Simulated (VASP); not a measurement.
# Mg on the Ga site in a supercell of GaN, part 7 of 7

How easily does Mg on the Ga site form in GaN? The host is relaxed first, then a supercell is run with and without the defect. The start is a cell from a database of measured crystal structures.

VASP 6.6.1, plane waves and PAW; the level of theory is named at each step.

So far. Step 8 (The defect cell, spin collinear, charge 0): Levels at the Fermi energy are partly filled: the carrier is shared among close levels or spread over a band.

The database entry behind the starting cell differs from later determinations by our own check (about 0.3 % short, ideal inner coordinate), so it need not match the best structure at ambient conditions.

### Step 9. The defect cell, charge -1

This step: PBEsol; plane waves and PAW (Mg, Ga, N) (VASP 6.6.1).

This cell carries charge -1, set by NELECT and balanced by a uniform background.

The input, INCAR:

```
SYSTEM = MgGa63N64
PREC = Normal
ENCUT = 400
EDIFF = 1E-05
NELM = 120
ISMEAR = 0
SIGMA = 0.05
LREAL = Auto
ALGO = Fast
GGA = PS
NELECT = 512
NBANDS = 352
LORBIT = 11
LWAVE = True
LCHARG = .FALSE.
NCORE = 4
LASPH = .TRUE.
IBRION = 2
NSW = 50
ISIF = 2
EDIFFG = -0.03
POTIM = 0.4
MAXMIX = 40
ISYM = 0
```

The input, POSCAR:

```
MgGa63N64
1.0
   12.8645120352      0.0000000000      0.0000000000
   -6.4322560176     11.1409942296      0.0000000000
    0.0000000000      0.0000000000     10.4812921330
Mg Ga N
1 63 64
Direct
    0.1685787800      0.0855457500      0.2505821500
    0.1666666700      0.0833333300      0.7496363600
    0.1661969000      0.3348981400      0.2506798500
[... 3 atom lines left out ...]
    0.1644969800      0.8326407800      0.2496596600
[... 1 atom line left out ...]
    0.4078009200      0.0782466800      0.2491361200
[... 1 atom line left out ...]
    0.4201082600      0.3303389300      0.2485555600
[... 13 atom lines left out ...]
    0.9157886500      0.0853589400      0.2503617900
[... 5 atom lines left out ...]
    0.9190553900      0.8340239900      0.2493649400
[... 1 atom line left out ...]
    0.0830544200      0.1667555300      0.4955566700
    0.0832325800      0.1649129200      0.0021048900
[... 4 atom lines left out ...]
    0.0834309700      0.9167036900      0.4975910600
    0.0830363900      0.9138827100      0.0015423000
    0.3348343500      0.1625610600      0.4925774100
    0.3382023300      0.1735275400      0.9967714700
    0.3333333300      0.4166666700      0.4996363600
    0.3333333300      0.4166666700      0.9996363600
[... 2 atom lines left out ...]
    0.3333333300      0.9166666700      0.4996363600
    0.3333333300      0.9166666700      0.9996363600
[... 14 atom lines left out ...]
    0.8333333300      0.9166666700      0.4996363600
    0.8333333300      0.9166666700      0.9996363600
    0.1652599900      0.0760325000      0.4379830000
    0.1643887300      0.0863213200      0.9383448000
    0.1666666700      0.3333333300      0.4378636400
    0.1666666700      0.3333333300      0.9378636400
[... 2 atom lines left out ...]
    0.1666666700      0.8333333300      0.4378636400
    0.1666666700      0.8333333300      0.9378636400
    0.4166666700      0.0833333300      0.4378636400
    0.4166666700      0.0833333300      0.9378636400
    0.4166666700      0.3333333300      0.4378636400
    0.4166666700      0.3333333300      0.9378636400
[... 12 atom lines left out ...]
    0.9166666700      0.0833333300      0.4378636400
    0.9166666700      0.0833333300      0.9378636400
[... 4 atom lines left out ...]
    0.9166666700      0.8333333300      0.4378636400
    0.9166666700      0.8333333300      0.9378636400
    0.0797832100      0.1660591600      0.1853579700
    0.0833333300      0.1666666700      0.6878636400
[... 2 atom lines left out ...]
    0.0833333300      0.6666666700      0.1878636400
[... 1 atom line left out ...]
    0.0866890500      0.9166672100      0.1887907500
    0.0833333300      0.9166666700      0.6878636400
    0.3307695800      0.1644900400      0.1868153000
    0.3333333300      0.1666666700      0.6878636400
    0.3333333300      0.4166666700      0.1878636400
[... 3 atom lines left out ...]
    0.3333333300      0.9166666700      0.1878636400
[... 1 atom line left out ...]
    0.5833333300      0.1666666700      0.1878636400
[... 11 atom lines left out ...]
    0.8333333300      0.6666666700      0.1878636400
[... 1 atom line left out ...]
    0.8333333300      0.9166666700      0.1878636400
    0.8333333300      0.9166666700      0.6878636400
```

The input, KPOINTS:

```
Automatic mesh
0
Gamma
1 1 1
0 0 0
```

The projector-augmented-wave data sets are Mg, Ga and N (PBE family, release 64).

Started as:

```console
> mpirun -np 16 vasp_gam
```

What it wrote:

```text
[... set-up lines as in an earlier step ...]
 entering main loop
       N       E                     dE             d eps       ncg     rms          rms(c)
DAV:   1     0.342617227151E+04    0.34262E+04   -0.22906E+05   704   0.112E+03
DAV:   2    -0.542347204709E+03   -0.39685E+04   -0.36975E+04   880   0.276E+02
DAV:   3    -0.937582807599E+03   -0.39524E+03   -0.38947E+03   872   0.907E+01
DAV:   4    -0.949143904275E+03   -0.11561E+02   -0.11482E+02   928   0.160E+01
DAV:   5    -0.949383332726E+03   -0.23943E+00   -0.23889E+00   888   0.220E+00BRMIX: very serious problems
 the old and the new charge density differ
 old charge density:   511.00000 new  511.99993
    0.702E+01
RMM:   6    -0.827634610268E+03    0.12175E+03   -0.43483E+02   704   0.246E+01    0.291E+01
RMM:   7    -0.830298453652E+03   -0.26638E+01   -0.78822E+01   704   0.106E+01    0.168E+01
RMM:   8    -0.828347909286E+03    0.19505E+01   -0.69635E+00   704   0.394E+00    0.293E+00
RMM:   9    -0.828302392296E+03    0.45517E-01   -0.16699E+00   762   0.144E+00    0.124E+00
RMM:  10    -0.828321324307E+03   -0.18932E-01   -0.41734E-01   748   0.754E-01    0.718E-01
RMM:  11    -0.828325120337E+03   -0.37960E-02   -0.47485E-02   705   0.325E-01    0.309E-01
RMM:  12    -0.828325703386E+03   -0.58305E-03   -0.16277E-02   773   0.156E-01    0.795E-02
RMM:  13    -0.828325878971E+03   -0.17558E-03   -0.44833E-03   735   0.802E-02    0.462E-02
RMM:  14    -0.828325880114E+03   -0.11434E-05   -0.63257E-04   724   0.354E-02    0.187E-02
RMM:  15    -0.828325900827E+03   -0.20712E-04   -0.21149E-04   732   0.179E-02    0.151E-02
RMM:  16    -0.828325899143E+03    0.16837E-05   -0.62652E-05   599   0.993E-03
   1 F= -.82832590E+03 E0= -.82832590E+03  d E =-.828326E+03
 curvature:   0.00 expect dE= 0.000E+00 dE for cont linesearch  0.000E+00
 trial: gam= 0.00000 g(F)=  0.165E+01 g(S)=  0.000E+00 ort = 0.000E+00 (trialstep = 0.100E+01)
 search vector abs. value=  0.165E+01
 bond charge predicted
       N       E                     dE             d eps       ncg     rms          rms(c)
DAV:   1    -0.828820773176E+03   -0.49487E+00   -0.13145E+02   728   0.185E+01    0.265E+00
RMM:   2    -0.828986629713E+03   -0.16586E+00   -0.26425E+00   704   0.240E+00    0.167E+00
RMM:   3    -0.828940356211E+03    0.46274E-01   -0.35311E-01   706   0.888E-01    0.751E-01
RMM:   4    -0.828931130295E+03    0.92259E-02   -0.10757E-01   718   0.414E-01    0.396E-01
RMM:   5    -0.828932086603E+03   -0.95631E-03   -0.30240E-02   766   0.203E-01    0.141E-01
RMM:   6    -0.828932036842E+03    0.49761E-04   -0.50489E-03   730   0.937E-02    0.578E-02
RMM:   7    -0.828932158315E+03   -0.12147E-03   -0.12462E-03   763   0.439E-02    0.411E-02
RMM:   8    -0.828932131785E+03    0.26529E-04   -0.30693E-04   718   0.242E-02    0.861E-03
RMM:   9    -0.828932137840E+03   -0.60545E-05   -0.65716E-05   631   0.106E-02
   2 F= -.82893214E+03 E0= -.82893214E+03  d E =-.606239E+00
[... from here on, the cycles between the ionic steps are left out ...]
   3 F= -.82897136E+03 E0= -.82897136E+03  d E =-.645465E+00
   4 F= -.82904649E+03 E0= -.82904649E+03  d E =-.751240E-01
   5 F= -.82904681E+03 E0= -.82904681E+03  d E =-.754443E-01
   6 F= -.82906946E+03 E0= -.82906946E+03  d E =-.226503E-01
   7 F= -.82907248E+03 E0= -.82907248E+03  d E =-.256746E-01
   8 F= -.82908016E+03 E0= -.82908016E+03  d E =-.768074E-02
   9 F= -.82908041E+03 E0= -.82908041E+03  d E =-.792372E-02
  10 F= -.82908348E+03 E0= -.82908348E+03  d E =-.307028E-02
  11 F= -.82908357E+03 E0= -.82908357E+03  d E =-.316653E-02
  12 F= -.82908498E+03 E0= -.82908498E+03  d E =-.141114E-02
  13 F= -.82908501E+03 E0= -.82908501E+03  d E =-.143242E-02
  14 F= -.82908568E+03 E0= -.82908568E+03  d E =-.677023E-03
  15 F= -.82908575E+03 E0= -.82908575E+03  d E =-.747185E-03
  16 F= -.82908615E+03 E0= -.82908615E+03  d E =-.396195E-03
  17 F= -.82908618E+03 E0= -.82908618E+03  d E =-.422113E-03
  18 F= -.82908634E+03 E0= -.82908634E+03  d E =-.165399E-03
 trial-energy change:   -0.000165  1 .order   -0.000226   -0.000705    0.000252
 step:   0.6794(harm=  0.7705)  dis= 0.00106  next Energy=  -829.086388 (dE=-0.212E-03)
 bond charge predicted
       N       E                     dE             d eps       ncg     rms          rms(c)
DAV:   1    -0.829086362050E+03   -0.16744E-04   -0.14205E-02   736   0.212E-01    0.234E-02
RMM:   2    -0.829086376339E+03   -0.14288E-04   -0.21216E-04   704   0.224E-02    0.896E-03
RMM:   3    -0.829086379628E+03   -0.32897E-05   -0.27337E-05   518   0.773E-03
  19 F= -.82908638E+03 E0= -.82908638E+03  d E =-.204221E-03
 curvature:  -0.69 expect dE=-0.322E-03 dE for cont linesearch -0.102E-05
 trial: gam= 0.52001 g(F)=  0.467E-03 g(S)=  0.000E+00 ort = 0.447E-04 (trialstep = 0.973E+00)
 search vector abs. value=  0.880E-03
 reached required accuracy - stopping structural energy minimisation
 writing wavefunctions
```

Run time: 2.8 min. Hardware: 16 MPI ranks of AMD EPYC 9R45, shared host; peak memory 3.2 GiB.

OUTCAR, selected parts (step 9):

```text
NELECT = 512

 ion  position               nearest neighbor table
   1  0.169  0.086  0.251- 105 1.93  65 1.97 103 1.99  97 2.01   9 3.13  41 3.14  33 3.17  34 3.19
                            11 3.19  39 3.20  31 3.22   3 3.22   7 3.23  40 3.24  25 3.25  42 3.26
   2  0.167  0.083  0.750- 104 1.97 106 1.97  98 1.97  66 1.98   4 3.22   8 3.22  12 3.22  32 3.22
                            26 3.22  10 3.22  42 3.22  34 3.22  39 3.23  40 3.25  33 3.25  41 3.28
   3  0.166  0.335  0.251-  99 1.95  67 1.96 107 1.98  97 2.00  33 3.18  35 3.19   5 3.19  27 3.20
                            43 3.21  36 3.21  13 3.21  25 3.22  34 3.22   1 3.22  44 3.22  11 3.30
   4  0.167  0.333  0.750-  98 1.97 108 1.97 100 1.97  68 1.97  43 3.21  44 3.21  35 3.21  36 3.21
                             2 3.22   6 3.22  14 3.22  26 3.22  12 3.22  28 3.22  34 3.24  33 3.25
   5  0.167  0.583  0.250-  99 1.97 109 1.97 101 1.97  69 1.97   3 3.19  35 3.21  36 3.21  45 3.21
                            46 3.21  37 3.21  38 3.21  15 3.22  27 3.22  13 3.22  29 3.22   7 3.22
   6  0.167  0.583  0.750- 100 1.97 110 1.97 102 1.97  70 1.97  35 3.21  36 3.21  45 3.21  46 3.21
                            37 3.21  38 3.21  16 3.22  28 3.22   4 3.22   8 3.22  14 3.22  30 3.22
   7  0.164  0.833  0.250- 103 1.91 101 1.96  71 1.97 111 1.99   9 3.14  31 3.17  40 3.17  39 3.18
                            29 3.20  37 3.21  38 3.21   5 3.22  47 3.23  48 3.23   1 3.23  15 3.24
   8  0.167  0.833  0.750- 102 1.97 112 1.97 104 1.97  72 1.97  37 3.21  38 3.21  47 3.21  48 3.21
                            40 3.21   6 3.22  10 3.22  30 3.22   2 3.22  32 3.22  16 3.22  39 3.23
   9  0.408  0.078  0.249- 111 1.91 105 1.93  73 1.98 113 2.06  41 3.10   1 3.13   7 3.14  11 3.17
                            48 3.18  47 3.18  15 3.21  42 3.22  50 3.27  49 3.27  17 3.30  19 3.31
  10  0.417  0.083  0.750- 112 1.97 114 1.97 106 1.97  74 1.97  42 3.20  47 3.21  48 3.21  49 3.21
                            50 3.21  12 3.22  16 3.22  20 3.22   8 3.22   2 3.22  18 3.22  41 3.24
  11  0.420  0.330  0.249- 115 1.93 105 1.96  75 1.99 107 2.03  19 3.15  42 3.17   9 3.17  41 3.17
                            52 3.18   1 3.19  51 3.20  21 3.21  44 3.24  43 3.26  13 3.28   3 3.30
  12  0.417  0.333  0.750- 106 1.97 116 1.97 108 1.97  76 1.97  42 3.14  51 3.21  52 3.21  43 3.21
                            44 3.21  10 3.22  14 3.22  22 3.22   2 3.22   4 3.22  20 3.22  41 3.30
  13  0.417  0.583  0.250- 107 1.97 117 1.97 109 1.97  77 1.97   3 3.21  43 3.21  44 3.21  53 3.21
[...]
127  0.833  0.917  0.188-  23 1.97  64 1.97  31 1.98  25 1.99
 128  0.833  0.917  0.688-  26 1.97  24 1.97  32 1.97  63 1.97

 E-fermi :   3.0181

 k-point     1 :       0.0000    0.0000    0.0000
  band No.  band energies     occupation
    ...
    252       2.3707      2.00000
    253       2.3716      2.00000
    254       2.6669      2.00000
    255       2.7098      2.00000
    256       2.7111      2.00000
    257       4.4128      0.00000
    258       6.7051      0.00000
    259       6.7261      0.00000
    260       6.7416      0.00000
    261       6.7649      0.00000
    ...

  Total      -14.6588946    -14.8993533    -25.0838516     -0.1993238      0.0343157     -0.0437346
  in kB      -15.6343458    -15.8908053    -26.7530138     -0.2125874      0.0365992     -0.0466448
  external PRESSURE =     -19.4260550 kB  Pullay stress =       0.0000000 kB

 POSITION                                       TOTAL-FORCE (eV/Angst)
 -----------------------------------------------------------------------------------
      1.60663      0.92747      2.60115         0.002927     -0.002264      0.009072
      1.60828      0.92842      7.85671        -0.002981     -0.012971      0.019786
     -0.00857      3.69941      2.60759         0.004831      0.001363     -0.000364
      0.00002      3.71369      7.85675         0.003890     -0.006282      0.008909
     -1.60789      6.49837      2.61590         0.007236      0.004117      0.008817
     -1.60822      6.49840      7.85633        -0.011239     -0.012175      0.004739
     -3.23202      9.28205      2.60821         0.003145     -0.002082     -0.003780
     -3.21574      9.28292      7.85620        -0.010468      0.012691     -0.006740
      4.81489      0.93943      2.60692         0.014928     -0.000237      0.009391
      4.82465      0.92777      7.85581         0.001810     -0.010036      0.009743
      3.22514      3.69884      2.60694        -0.003779      0.000987      0.006312
      3.21713      3.71373      7.85641        -0.018861      0.000824     -0.020086
      1.60860      6.49387      2.61382        -0.005350      0.000956     -0.003065
      1.60839      6.49611      7.85577        -0.004000     -0.006482      0.000887
     -0.00285      9.28465      2.61378        -0.011612     -0.001410      0.016839
     -0.00108      9.28472      7.85582        -0.012156     -0.005075      0.007394
      8.03929      0.92608      2.61605         0.003966      0.003083     -0.008468
      8.03975      0.92897      7.85578         0.002762      0.007097      0.020356
      6.42958      3.71085      2.61209         0.007558      0.007475     -0.008922
      6.43171      3.71277      7.85638         0.001921      0.000937     -0.009915
      4.82339      6.49853      2.61569         0.007355      0.013058     -0.008900
      4.82494      6.49829      7.85606        -0.000818      0.003111     -0.012940
      3.21859      9.28502      2.61433         0.001638     -0.000382     -0.001903
      3.21821      9.28503      7.85574         0.001968      0.004673     -0.001220
[...]
-----------------------------------------------------------------------------------
    total drift:                               -0.040050      0.089445     -0.332013

  FREE ENERGIE OF THE ION-ELECTRON SYSTEM (eV)
  ---------------------------------------------------
  free  energy   TOTEN  =      -829.0863796283 eV

  energy  without entropy=     -829.0863796283  energy(sigma->0) =     -829.08637963

[... 6 parts as in an earlier step ...]

[... 3 further parts left out ...]
```

Step by step:

```csv
step,energy less that of the first step (eV),largest force (eV/Å)
1,0.0000,2.1626
2,-0.6062,0.7490
3,-0.6455,0.7199
4,-0.7206,0.2213
5,-0.7209,0.2386
6,-0.7436,0.1630
7,-0.7466,0.1320
8,-0.7543,0.0910
9,-0.7545,0.0993
10,-0.7576,0.0673
11,-0.7577,0.0736
12,-0.7591,0.0612
13,-0.7591,0.0595
14,-0.7598,0.0456
15,-0.7599,0.0412
16,-0.7602,0.0495
17,-0.7603,0.0470
18,-0.7604,0.0442
19,-0.7605,0.0276
```

The atoms that moved most (Å):

```csv
atom,dx,dy,dz,length
N65,-0.029,0.080,0.061,0.104
Ga41,-0.060,0.034,0.075,0.102
Ga9,0.072,0.068,-0.004,0.099
N105,0.078,0.057,-0.012,0.097
N103,-0.044,-0.070,-0.031,0.089
Ga42,-0.012,-0.072,0.045,0.086
Ga11,-0.055,0.019,0.002,0.058
N66,0.047,-0.033,-0.001,0.058
```

Numbers from this step:

```
electronic cycles   : 108
electrons           : 512
free energy (TOTEN) : -829.0864 eV
Fermi energy        : 3.018 eV
```

The run ended after 19 ionic steps, 0.760 eV below its first step, once the forces on the free atoms met EDIFFG = -0.03.

The 4 first neighbours (N) lie 1.97 Å from the site in the perfect crystal and 2.04 Å on average from the atom on it after the relaxation (+3.6 %).

### Step 10. Putting the energies together

This step: point defect, PBEsol; plane waves and PAW (VASP 6.6.1).

This step runs nothing: it gathers the runs above.

Numbers from this step:

| Property | Result |
| --- | --- |
| formation energy of the neutral defect | 1.101 eV |
| gap of the perfect supercell, on its mesh | 1.730 eV |
| dielectric constant in the correction | 10.36 |
| host formation enthalpy | -0.5917 eV/atom |

Formation energies (Ga from its element, Mg from its element), with the Fermi level at the valence top and at the conduction bottom (gap 1.73 eV):

```csv
charge,at valence top (eV),at conduction bottom (eV),correction included (eV)
0,1.10,1.10,0.00
−1,1.28,-0.45,0.12
```

Fermi level (eV), lowest formation energy (eV) and a bar from the least value:
```
     0.00       1.10 ##############################
     0.16       1.10 ##############################
     0.31       0.96 ###########################
     0.47       0.81 ########################
     0.63       0.65 #####################
     0.79       0.49 ##################
     0.94       0.33 ###############
     1.10       0.18 ############
     1.26       0.02 #########
     1.42      -0.14 ######
     1.57      -0.30 ###
     1.73      -0.45
```

E_f is E(defect cell) less E(perfect cell), corrected for the atoms exchanged with their references. For charge q, q times the Fermi level (the perfect cell's valence-band top plus E_F) and an image-charge term are added.

References, in eV an atom: Mg -1.721 (crystal P6_3/mmc), Ga -3.339 (crystal Cmce) and N -8.517 (N2 molecule). They were run at the supercell's cutoff and functional, without U, and count both elements from their own phases.

By charge state:

```csv
charge,"formation energy, Fermi level at the valence-band top (eV)",of which image charge (eV),shift of the far core potentials (eV),moment (μB),largest move from the displaced start (Å)
-1,1.277,0.121,-0.065,no spin,0.10
0,1.101,0.000,-0.063,0.00,0.09
```

The image-charge term is the point-charge Madelung energy over a dielectric constant of 10.36 (electrons and ions), scaled by 1 − (1 − 1/ε)/3. The potential shift aligns the single-particle levels and is not added to the energies; levels within 0.4 eV of an edge, or in cells whose shift exceeds 0.2 eV, are left out, since at this cell size they may be band states; some may be the defect's own.

Levels between neighbouring charges run, above the valence-band top: (0/-1) at 0.18 eV. The gap of the perfect cell on its mesh is 1.73 eV; a level outside it means that one of its two charges is never the lower one for a Fermi level in the gap.

### Step 11. Summary of results

| Property | Result |
| --- | --- |
| formation energy at charge -1 | 1.277 eV |
| formation energy at charge 0 | 1.101 eV |
| gap of the perfect supercell, on its mesh | 1.73 eV |
| host formation enthalpy | -0.592 eV/atom |

Mg on the Ga site costs 1.28 eV at charge -1 and 1.10 eV at charge 0 with the Fermi level at the valence-band top, with every exchanged atom at the energy of its element. At charge 0: The 4 first neighbours (N) lie 1.97 Å from the site in the perfect crystal and 2.04 Å on average from the atom on it after the relaxation (+3.7 %). At charge -1: The 4 first neighbours (N) lie 1.97 Å from the site in the perfect crystal and 2.04 Å on average from the atom on it after the relaxation (+3.6 %). With the Fermi level at the valence-band top the lowest of the charge states run is 0, and at the conduction-band bottom -1. Semilocal functionals make the gap too small, so transition levels near the band edges are uncertain. At charge 0 the unpaired carrier holds well under 1 μB and is spread over several levels, so that state is not a localised one at this level and the charge correction does not strictly apply between it and its neighbours. Where a line falls below zero the defect would form of itself and pin the Fermi level, or these elemental references lie outside the host's range of stability. The supercell of 128 atoms is small and sampled at the zone centre alone, so interactions between images remain.

Computed beside measured:

| quantity | measured | PBEsol |
| --- | --- | --- |
| lattice constant a (Å) | 3.189 | 3.216 (+0.9 %) |
| lattice constant c (Å) | 5.186 | 5.241 (+1.1 %) |
| band gap (direct gap) (eV) | 3.4 | 1.74 (-1.66 eV) |

Measured values from arxiv:1710.05670 (2017) and arxiv:2008.11387 (2020).

Verdict: The lattice constant a is off by +0.9 %: fair agreement. The lattice constant c is off by +1.1 %: fair agreement. The band gap is off by -1.66 eV: a clear miss. Local and semilocal functionals usually give gaps below the measured ones. Zero-point and thermal motion shift the measured gap. The grades are ours: good and fair within 0.7 and 1.5 % for the lattice constant a and 0.8 and 2 % for the lattice constant c. For lattice constants the calculation has a static lattice, without zero-point motion or thermal expansion. As a rule both would widen the computed cell, so the excess over experiment is if anything larger than shown.

[Lines on the potential files, build, host, timing and source positions are cut from VASP's logs without a mark.]

[Logs are printed without paths, hosts, clocks, repeated set-up lines and the standing remarks that a program may print on its own settings, such as how far it seeks lower states.]

[Hosts, paths, dates, database ids (printed as entryN), source tags and the programs' standing remarks are cut or masked in the printed files.]

[In band tables of VASP the shares of atoms and orbitals are scaled to a sum of 1 inside the atoms' spheres.]

[Runs that stopped without an error message from VASP are left out.]
